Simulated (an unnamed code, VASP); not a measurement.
# BPO4 in two plane-wave programs, part 2 of 2

One calculation is typed for both programs; each brings its own data sets and cutoff. How far apart do they land?

VASP 6.6.1 and the unnamed code.

So far: Starting point; the unnamed code: relaxation of cell and atoms, PBEsol with D3(BJ).

The database entry behind the starting cell is an old determination (1934), so it need not match the best structure at ambient conditions.

## Step 3: VASP: relaxation of cell and atoms, PBEsol with D3(BJ)

Level of this step: PBEsol with D3(BJ); plane waves and PAW (P, O, B) (VASP).

The same cell, functional, mesh and smearing now go to VASP, with its own data sets and cutoff.

Lines of VASP's logs that name or quote its potential files are left out.

The input, INCAR:

```
SYSTEM = BPO4
PREC = Accurate
ENCUT = 520
EDIFF = 1E-07
NELM = 100
ISMEAR = 0
SIGMA = 0.03
LREAL = .FALSE.
ALGO = Normal
GGA = PS
IVDW = 12
NBANDS = 22
LORBIT = 11
LWAVE = .FALSE.
LCHARG = .FALSE.
KPAR = 4
IBRION = 2
NSW = 50
ISIF = 3
EDIFFG = -0.002
```

The input, POSCAR:

```
BPO4
1.0
   -2.1660000000      2.1660000000      3.3200000000
    2.1660000000     -2.1660000000      3.3200000000
    2.1660000000      2.1660000000     -3.3200000000
P O B
1 4 1
Direct
    0.0000000000      0.0000000000      0.0000000000
    0.0070000000      0.6090000000      0.8780000000
    0.8710000000      0.9930000000      0.6020000000
    0.7310000000      0.1290000000      0.1220000000
    0.3910000000      0.2690000000      0.3980000000
    0.7500000000      0.2500000000      0.5000000000
```

The input, KPOINTS:

```
Automatic mesh
0
Gamma
8 8 8
0 0 0
```

The projector-augmented-wave data sets are P, O and B (PBE family, release 64).

Command:

```console
> mpirun -np 4 vasp_std
```

Numbers of over 12 decimals in the logs are rounded to 6 here.

The program printed:

```text
[banner, memory and clock lines left out]
running    4 mpi-ranks, on    1 nodes
 distrk:  each k-point on    1 cores,    4 groups
 distr:  one band on    1 cores,    1 groups

 POSCAR found type information on POSCAR P O B
 POSCAR found :  3 types and       6 ions
|                                                                             |
|               ----> ADVICE to this user running VASP <----                  |
|                                                                             |
|     You enforced a specific xc type in the INCAR file but a different       |
|     [... a line on the potential file left out ...]
|     I HOPE YOU KNOW WHAT YOU ARE DOING!                                     |
|                                                                             |

 LDA part: xc-table for (Slater+PW92), standard interpolation
 POSCAR, INCAR and KPOINTS ok, starting setup
 FFT: planning ... GRIDC
 FFT: planning ... GRID_SOFT
 FFT: planning ... GRID
 WAVECAR not read
 entering main loop
       N       E                     dE             d eps       ncg     rms          rms(c)
DAV:   1     0.180300636211E+03    0.18030E+03   -0.17587E+04  3440   0.136E+03
DAV:   2    -0.427479595219E+02   -0.22305E+03   -0.21470E+03  4634   0.317E+02
DAV:   3    -0.522166746906E+02   -0.94687E+01   -0.94337E+01  4368   0.682E+01
DAV:   4    -0.523061957498E+02   -0.89521E-01   -0.89481E-01  4194   0.744E+00
DAV:   5    -0.523074528356E+02   -0.12571E-02   -0.12570E-02  4350   0.868E-01    0.227E+01
DAV:   6    -0.478357078220E+02    0.44717E+01   -0.14253E+01  4200   0.265E+01    0.108E+01
DAV:   7    -0.478005199609E+02    0.35188E-01   -0.61653E-01  4362   0.532E+00    0.383E+00
DAV:   8    -0.477828611434E+02    0.17659E-01   -0.33109E-02  4254   0.155E+00    0.948E-01
DAV:   9    -0.477836137502E+02   -0.75261E-03   -0.65341E-03  4278   0.645E-01    0.206E-01
DAV:  10    -0.477840587853E+02   -0.44504E-03   -0.36418E-04  4260   0.135E-01    0.119E-01
DAV:  11    -0.477841512241E+02   -0.92439E-04   -0.58216E-05  4290   0.602E-02    0.205E-02
DAV:  12    -0.477841629268E+02   -0.11703E-04   -0.13473E-05  4080   0.263E-02    0.728E-03
DAV:  13    -0.477841636339E+02   -0.70710E-06   -0.76313E-07  4338   0.666E-03    0.494E-03
DAV:  14    -0.477841637457E+02   -0.11182E-06   -0.21573E-07  3114   0.345E-03    0.765E-04
DAV:  15    -0.477841637373E+02    0.83865E-08   -0.14933E-08  3042   0.100E-03
   1 F= -.48354042E+02 E0= -.48354042E+02  d E =-.483540E+02
[... from here on, the cycles between the ionic steps are left out ...]
   2 F= -.48152575E+02 E0= -.48152575E+02  d E =0.201467E+00
  17 F= -.48426095E+02 E0= -.48426095E+02  d E =-.682011E-04
  18 F= -.48426105E+02 E0= -.48426105E+02  d E =-.781323E-04
  19 F= -.48426145E+02 E0= -.48426145E+02  d E =-.391411E-04
  20 F= -.48426151E+02 E0= -.48426151E+02  d E =-.460060E-04
  21 F= -.48426176E+02 E0= -.48426176E+02  d E =-.250795E-04
  22 F= -.48426193E+02 E0= -.48426193E+02  d E =-.418097E-04
  23 F= -.48426195E+02 E0= -.48426195E+02  d E =-.174954E-05
  24 F= -.48426196E+02 E0= -.48426196E+02  d E =-.275950E-05
  25 F= -.48426198E+02 E0= -.48426198E+02  d E =-.219158E-05
  26 F= -.48426199E+02 E0= -.48426199E+02  d E =-.304368E-05
  27 F= -.48426200E+02 E0= -.48426200E+02  d E =-.104629E-05
 ZBRENT: can't locate minimum, use default step
 trial-energy change:   -0.000001  1 .order   -0.000001   -0.000001   -0.000001
 step:   0.7182(harm=  1.0240)  dis= 0.00036  next Energy=   -48.426202 (dE=-0.350E-05)
 bond charge predicted
       N       E                     dE             d eps       ncg     rms          rms(c)
DAV:   1    -0.478570421652E+02   -0.66294E-04   -0.17343E-03  3432   0.323E-01    0.173E-02
DAV:   2    -0.478570407377E+02    0.14275E-05   -0.40456E-05  4368   0.472E-02    0.633E-03
DAV:   3    -0.478570400851E+02    0.65260E-06   -0.11325E-06  4344   0.885E-03    0.266E-03
DAV:   4    -0.478570398957E+02    0.18941E-06   -0.36913E-07  4356   0.499E-03    0.868E-04
DAV:   5    -0.478570398658E+02    0.29925E-07   -0.36461E-08  2424   0.151E-03
  28 F= -.48426201E+02 E0= -.48426201E+02  d E =-.242653E-05
 curvature:  -1.73 expect dE=-0.140E-05 dE for cont linesearch -0.210E-09
 trial: gam=-0.13549 g(F)=  0.199E-06 g(S)=  0.608E-06 ort = 0.569E-07 (trialstep = 0.287E+00)
 search vector abs. value=  0.128E-05
 reached required accuracy - stopping structural energy minimisation
```

OUTCAR, selected parts (step 3):

```text
ion  position               nearest neighbor table
   1  0.000  0.000  0.000-   2 1.54   4 1.54   5 1.54   3 1.54
   2  0.007  0.609  0.878-   6 1.44   1 1.54
   3  0.871  0.993  0.602-   6 1.44   1 1.54
   4  0.731  0.129  0.122-   6 1.44   1 1.54
   5  0.391  0.269  0.398-   6 1.44   1 1.54
   6  0.750  0.250  0.500-   3 1.44   2 1.44   4 1.44   5 1.44

  LATTYP: Found a body centered tetragonal cell.
 ALAT       =     4.3320000000
 C/A-ratio  =     1.5327793167

 Subroutine GETGRP returns: Found  4 space group operations
 (whereof  4 operations were pure point group operations)

The static configuration has the point symmetry S_4 .

 Found     78 irreducible k-points:

   k-points           NKPTS =     78   k-points in BZ     NKDIM =     78   number of bands    NBANDS=     22

   dimension x,y,z NGX =    36 NGY =   36 NGZ =   36
   dimension x,y,z NGXF=    72 NGYF=   72 NGZF=   72

   ENCUT  =  520.0 eV  38.22 Ry    6.18 a.u.   8.40  8.40  8.40*2*pi/ulx,y,z

   NELECT =      32.0000    total number of electrons

 k-points in reciprocal lattice and weights: Automatic mesh
   0.00000000  0.00000000  0.00000000       0.002
   0.12500000  0.00000000 -0.00000000       0.016
   0.25000000  0.00000000 -0.00000000       0.016
   0.37500000  0.00000000 -0.00000000       0.016
   0.50000000  0.00000000 -0.00000000       0.008
   0.12500000  0.12500000 -0.00000000       0.016
   0.25000000  0.12500000 -0.00000000       0.016
  -0.12500000 -0.25000000  0.00000000       0.016
   0.37500000  0.12500000 -0.00000000       0.016
[...]
-0.37500000 -0.37500000  0.37500000       0.004
   0.50000000  0.50000000  0.50000000       0.002

 Edisp (eV)   -0.56922

 average (electrostatic) potential at core
       1 -87.7183       2 -72.8409       3 -72.8409       4 -72.8409       5 -72.8409
       6 -30.8795

 E-fermi :   0.9194

 k-point     1 :       0.0000    0.0000    0.0000
  band No.  band energies     occupation
    ...
     12      -0.4344      2.00000
     13      -0.4344      2.00000
     14      -0.2975      2.00000
     15       0.4913      2.00000
     16       0.4913      2.00000
     17       8.1386      0.00000
     18       9.1080      0.00000
     19      11.4572      0.00000
     20      11.4572      0.00000
     21      12.8713      0.00000
    ...

 k-point     2 :       0.1250    0.0000   -0.0000
  band No.  band energies     occupation
    ...
     12      -0.6542      2.00000
     13      -0.4384      2.00000
     14      -0.3545      2.00000
     15       0.4624      2.00000
     16       0.5383      2.00000
     17       8.4265      0.00000
     18       9.2930      0.00000
     19      11.2457      0.00000
     20      11.4099      0.00000
     21      12.7988      0.00000
    ...

 k-point     3 :       0.2500    0.0000   -0.0000
  band No.  band energies     occupation
    ...
     12      -0.8705      2.00000
     13      -0.4590      2.00000
     14      -0.2868      2.00000
     15       0.3883      2.00000
     16       0.6481      2.00000
     17       9.0562      0.00000
     18       9.7808      0.00000
     19      10.8384      0.00000
     20      11.3455      0.00000
     21      12.6954      0.00000
    ...

 Edisp (eV)   -0.56916

  Total      -0.00201    -0.00201    -0.00821    -0.00000     0.00000     0.00000
  in kB      -0.05167    -0.05167    -0.21096    -0.00000     0.00000     0.00000
  external pressure =       -0.10 kB  Pullay stress =        0.00 kB

  energy-cutoff  :      520.00
  volume of cell :       62.39
      direct lattice vectors                 reciprocal lattice vectors
    -2.163955700  2.163955693  3.330768234    -0.000000000  0.231058335  0.150115518
     2.163955700 -2.163955693  3.330768234     0.231058335  0.000000000  0.150115518
     2.163955693  2.163955700 -3.330768234     0.231058335  0.231058335  0.000000000

 POSITION                                       TOTAL-FORCE (eV/Angst)
 -----------------------------------------------------------------------------------
     -0.00000      0.00000      0.00000        -0.000000      0.000000     -0.000000
      3.20521      0.62133     -0.84577        -0.000406     -0.000921      0.000140
      1.54263      1.04126      4.17654         0.000921     -0.000406     -0.000140
     -1.04126      1.54263      2.48500         0.000406      0.000921      0.000140
      0.62133      1.12270      0.84577        -0.000921      0.000406     -0.000140
     -0.00000      2.16396      1.66538        -0.000000      0.000000      0.000000
 -----------------------------------------------------------------------------------
    total drift:                               -0.000000     -0.000001     -0.000000

  FREE ENERGIE OF THE ION-ELECTRON SYSTEM (eV)
  ---------------------------------------------------
  free  energy   TOTEN  =       -48.4262014113 eV

  energy  without entropy=      -48.4262014113  energy(sigma->0) =      -48.42620141

 reached required accuracy - stopping structural energy minimisation

 total charge
# of ion       s       p       d       tot
------------------------------------------
    1        0.904   1.516   0.000   2.421
    2        1.555   3.680   0.000   5.234
    3        1.555   3.680   0.000   5.234
    4        1.555   3.680   0.000   5.234
    5        1.555   3.680   0.000   5.234
    6        0.651   1.326   0.000   1.977
--------------------------------------------------
tot          7.774  17.561   0.000  25.335

[... 3 further parts left out ...]
```

CONTCAR:

```
BPO4
   1.00000000000000
    -2.1639556996248195    2.1639556934546627    3.3307682344041378
     2.1639556996248195   -2.1639556934546627    3.3307682344041378
     2.1639556934546627    2.1639556996248195   -3.3307682344041378
  P               O               B
     1     4     1
Direct
     0.0000000000000000    0.0000000000000000    0.0000000000000000
     0.0165995606141938    0.6136280831574979    0.8841545715698845
     0.8675550109556908    0.9834004393858057    0.5970285225432967
     0.7294735115876132    0.1324449890443093    0.1158454284301155
     0.3863719168425024    0.2705264884123869    0.4029714774567033
     0.7500000000000000    0.2500000000000000    0.5000000000000000
```

## Step 4: Comparison

Known differences besides the PAW data sets themselves: both relaxations stop at a tolerance, which leaves soft axes loose, and VASP keeps its plane-wave basis; the cutoff is 420 eV in the unnamed code and 520 eV in VASP; the unnamed code makes its cores anew for this functional, VASP keeps those of its PBE data sets; VASP leaves aspherical gradient terms in its spheres out (LASPH is not set), the unnamed code keeps them; the unnamed code adds a Pulay correction to the stress that steers its cell, VASP none. Total energies have different zeros and are not compared.

The two programs side by side:

```
                                         quantity  unnamed  VASP  difference
                                      volume (Å³)   62.17  62.39     -0.35 %
edge a after relaxation, in the typed setting (Å)   4.518  4.523     -0.13 %
```

The walks stopped with 0.00 GPa left in the unnamed code and -0.01 GPa in VASP; each walk ends within a tolerance, so the volume difference is uncertain by about these residues over the bulk modulus, most in soft cells.

## Step 5: VASP: relaxation of cell and atoms, r2SCAN

The relaxed volume is the usual yardstick between codes: its relative difference is about their pressure difference at one cell divided by the bulk modulus.

Edit INCAR of step 3 so:

```diff
@@ -9,4 +9,4 @@
 ALGO = Normal
-GGA = PS
-IVDW = 12
+METAGGA = R2SCAN
+LASPH = .TRUE.
 NBANDS = 22
```

POSCAR is that of step 3.

KPOINTS is that of step 3.

Command:

```console
> mpirun -np 4 vasp_std
```

The program printed:

```text
[banner, memory and clock lines left out]
running    4 mpi-ranks, on    1 nodes
[...]
[... a notice as in an earlier step ...]

 LDA part: xc-table for (None), standard interpolation
 POSCAR, INCAR and KPOINTS ok, starting setup
[...]
entering main loop
       N       E                     dE             d eps       ncg     rms          rms(c)
DAV:   1     0.167766981844E+03    0.16777E+03   -0.17926E+04  3432   0.138E+03
DAV:   2    -0.602894776077E+02   -0.22806E+03   -0.21952E+03  4644   0.324E+02
DAV:   3    -0.698834862440E+02   -0.95940E+01   -0.95600E+01  4368   0.691E+01
DAV:   4    -0.699680379070E+02   -0.84552E-01   -0.84518E-01  4152   0.730E+00
[...]
DAV:  12    -0.551368879056E+02    0.52261E-05   -0.39200E-05  4320   0.532E-02    0.550E-02
DAV:  13    -0.551368878846E+02    0.21046E-07   -0.26954E-06  4122   0.131E-02    0.731E-03
DAV:  14    -0.551368878921E+02   -0.75188E-08   -0.73724E-08  3078   0.244E-03
   1 F= -.55136888E+02 E0= -.55136888E+02  d E =-.551369E+02
[... from here on, the cycles between the ionic steps are left out ...]
   2 F= -.54670139E+02 E0= -.54670139E+02  d E =0.466749E+00
  15 F= -.55232910E+02 E0= -.55232910E+02  d E =-.725145E-04
  16 F= -.55232917E+02 E0= -.55232917E+02  d E =-.789180E-04
  17 F= -.55232934E+02 E0= -.55232934E+02  d E =-.173748E-04
  18 F= -.55232940E+02 E0= -.55232940E+02  d E =-.232834E-04
  19 F= -.55232938E+02 E0= -.55232938E+02  d E =-.206590E-04
  20 F= -.55232941E+02 E0= -.55232941E+02  d E =-.243003E-04
  21 F= -.55232944E+02 E0= -.55232944E+02  d E =-.246087E-05
  22 F= -.55232949E+02 E0= -.55232949E+02  d E =-.832363E-05
  23 F= -.55232956E+02 E0= -.55232956E+02  d E =-.145185E-04
  24 F= -.55232956E+02 E0= -.55232956E+02  d E =-.149497E-04
  25 F= -.55232957E+02 E0= -.55232957E+02  d E =-.114116E-05
  26 F= -.55232958E+02 E0= -.55232958E+02  d E =-.191542E-05
  27 F= -.55232958E+02 E0= -.55232958E+02  d E =-.190074E-05
[...]
reached required accuracy - stopping structural energy minimisation
```

From OUTCAR (step 5):

```text
  Total        0.0024418      0.0024418      0.0023235      0.0000003      0.0000000      0.0000000
  in kB        0.0619395      0.0619395      0.0589386      0.0000082      0.0000000      0.0000000
  external PRESSURE =       0.0609392 kB  Pullay stress =       0.0000000 kB

 POSITION                                       TOTAL-FORCE (eV/Angst)
 -----------------------------------------------------------------------------------
      0.00000     -0.00000      0.00000        -0.000000     -0.000000     -0.000000
      3.23120      0.59786     -0.84430        -0.000451     -0.000433     -0.001771
      1.57944      1.05391      4.17521         0.000433     -0.000451      0.001771
     -1.05391      1.57944      2.48660         0.000451      0.000433     -0.001771
      0.59786      1.12339      0.84430        -0.000433      0.000451      0.001771
      0.00000      2.17729      1.66545        -0.000000      0.000000      0.000000
 -----------------------------------------------------------------------------------
    total drift:                                0.000000      0.000001      0.000001

  FREE ENERGIE OF THE ION-ELECTRON SYSTEM (eV)
  ---------------------------------------------------
  free  energy   TOTEN  =       -55.2329580077 eV

  energy  without entropy=      -55.2329580077  energy(sigma->0) =      -55.23295801

[... 2 parts as in an earlier step ...]

[... 2 further parts left out ...]
[key lines of the parts left out:]
E-fermi :   0.4156
```

## Step 6: unnamed code: relaxation of cell and atoms, r2SCAN

The same cell, functional, mesh and smearing now go to the unnamed code, which takes its cutoff from its data sets.

The input, input.yaml:

```yaml
crystal:
  lattice:
    - [-2.166, 2.166, 3.32]
    - [2.166, -2.166, 3.32]
    - [2.166, 2.166, -3.32]
  atoms:
    - { symbol: P, position: [0.0, 0.0, 0.0] }
    - { symbol: O, position: [0.007, 0.609, 0.878] }
    - { symbol: O, position: [0.871, 0.993, 0.602] }
    - { symbol: O, position: [0.731, 0.129, 0.122] }
    - { symbol: O, position: [0.391, 0.269, 0.398] }
    - { symbol: B, position: [0.75, 0.25, 0.5] }
hamiltonian:
  xc: r2scan
  pseudopotentials: { kind: paw }
kpoints:
  mp_grid: { grid: [8, 8, 8] }
scf:
  occupations: { method: gaussian, width: 0.03 }
relax:
  f_tol: 0.01
  max_steps: 60
  cell: { stress_tol: 0.05 }
output:
  forces: true
  stress: true
  write_density: true
  write_potential: true
  elf: true
  volumetric_format: npy
```

Command:

```console
> dft run input.yaml --threads 4 --pin off --max-ram 9216MiB --backend cpu --events-out ev --progress --plain --runs-dir out
```

The program printed:

```text
[...]
Crystal: 6 atoms, lattice volume = 62.304 Å³
Basis set: ecut = 500 eV, 1565 PW (Γ), exchange–correlation on 144×144×144 points (64 copies of the dense FFT grid, shifted against one another)
Bands: 22, of which v1, the nominal top of the filled ones, is band 16 counted from 1 (15 counted from 0)
Symmetry: 4 space group operations
[...]
cell:  # Å, volume = 63.0823 Å³
    - [-2.176239, 2.176239, 3.329926]
    - [2.176239, -2.176239, 3.329926]
    - [2.176239, 2.176239, -3.329926]
  atoms:
    - { symbol: P, position: [0, 0, 0] }
    - { symbol: O, position: [0.011673, 0.614521, 0.879968] }
    - { symbol: O, position: [0.868294, 0.988327, 0.602848] }
    - { symbol: O, position: [0.734554, 0.131706, 0.120032] }
    - { symbol: O, position: [0.385479, 0.265446, 0.397152] }
    - { symbol: B, position: [0.75, 0.250000, 0.5] }
[key lines of the parts left out:]
SCF converged after 5 iterations
Free energy (F): -3194.533107 eV
Fermi energy:    6.524933 eV
P = ⅓ Tr σ = -0.0017 GPa (-0.017 kbar)
```

Run time: 80 s. Hardware: 4 threads of Arm Neoverse N1, shared host; peak memory 0.6 GiB.

## Step 7: Comparison

What differs besides the data sets and the points named for the pairs above, as far as they apply: VASP keeps PBE cores, the unnamed code makes them for the functional; the cutoff is 500 eV in the unnamed code and 520 eV in VASP. Total energies have different zeros and are not compared.

Both answers:

```
                                         quantity  unnamed  VASP  difference
                                      volume (Å³)   63.08  63.16     -0.13 %
edge a after relaxation, in the typed setting (Å)   4.534  4.536     -0.04 %
```

The walks stopped with 0.00 GPa left in the unnamed code and 0.01 GPa in VASP; each walk ends within a tolerance, so the volume difference is uncertain by about these residues over the bulk modulus, most in soft cells.

## Step 8: What came out

```
difference in volume (relaxation of cell and atoms, PBEsol with D3(BJ)) : -0.35 %
difference in volume (relaxation of cell and atoms, r2SCAN)             : -0.13 %
```

**Reading.** The difference in volume is -0.35 % (relaxation of cell and atoms, PBEsol with D3(BJ)), within the 1.2 % picked in this series as the mark of a large difference, as far as the stopping tolerances let one tell. Differences of this kind measure data sets and numerical settings, not the functional's error against experiment.

[Lines on the potential files, build, host, timing and source positions are cut from VASP's logs without a mark.]

[Logs are printed without paths, hosts, clocks, repeated set-up lines and the standing remarks that a program may print on its own settings, such as how far it seeks lower states.]

[Hosts, paths, dates, database ids (printed as entryN), source tags and the programs' standing remarks are cut or masked in the printed files.]
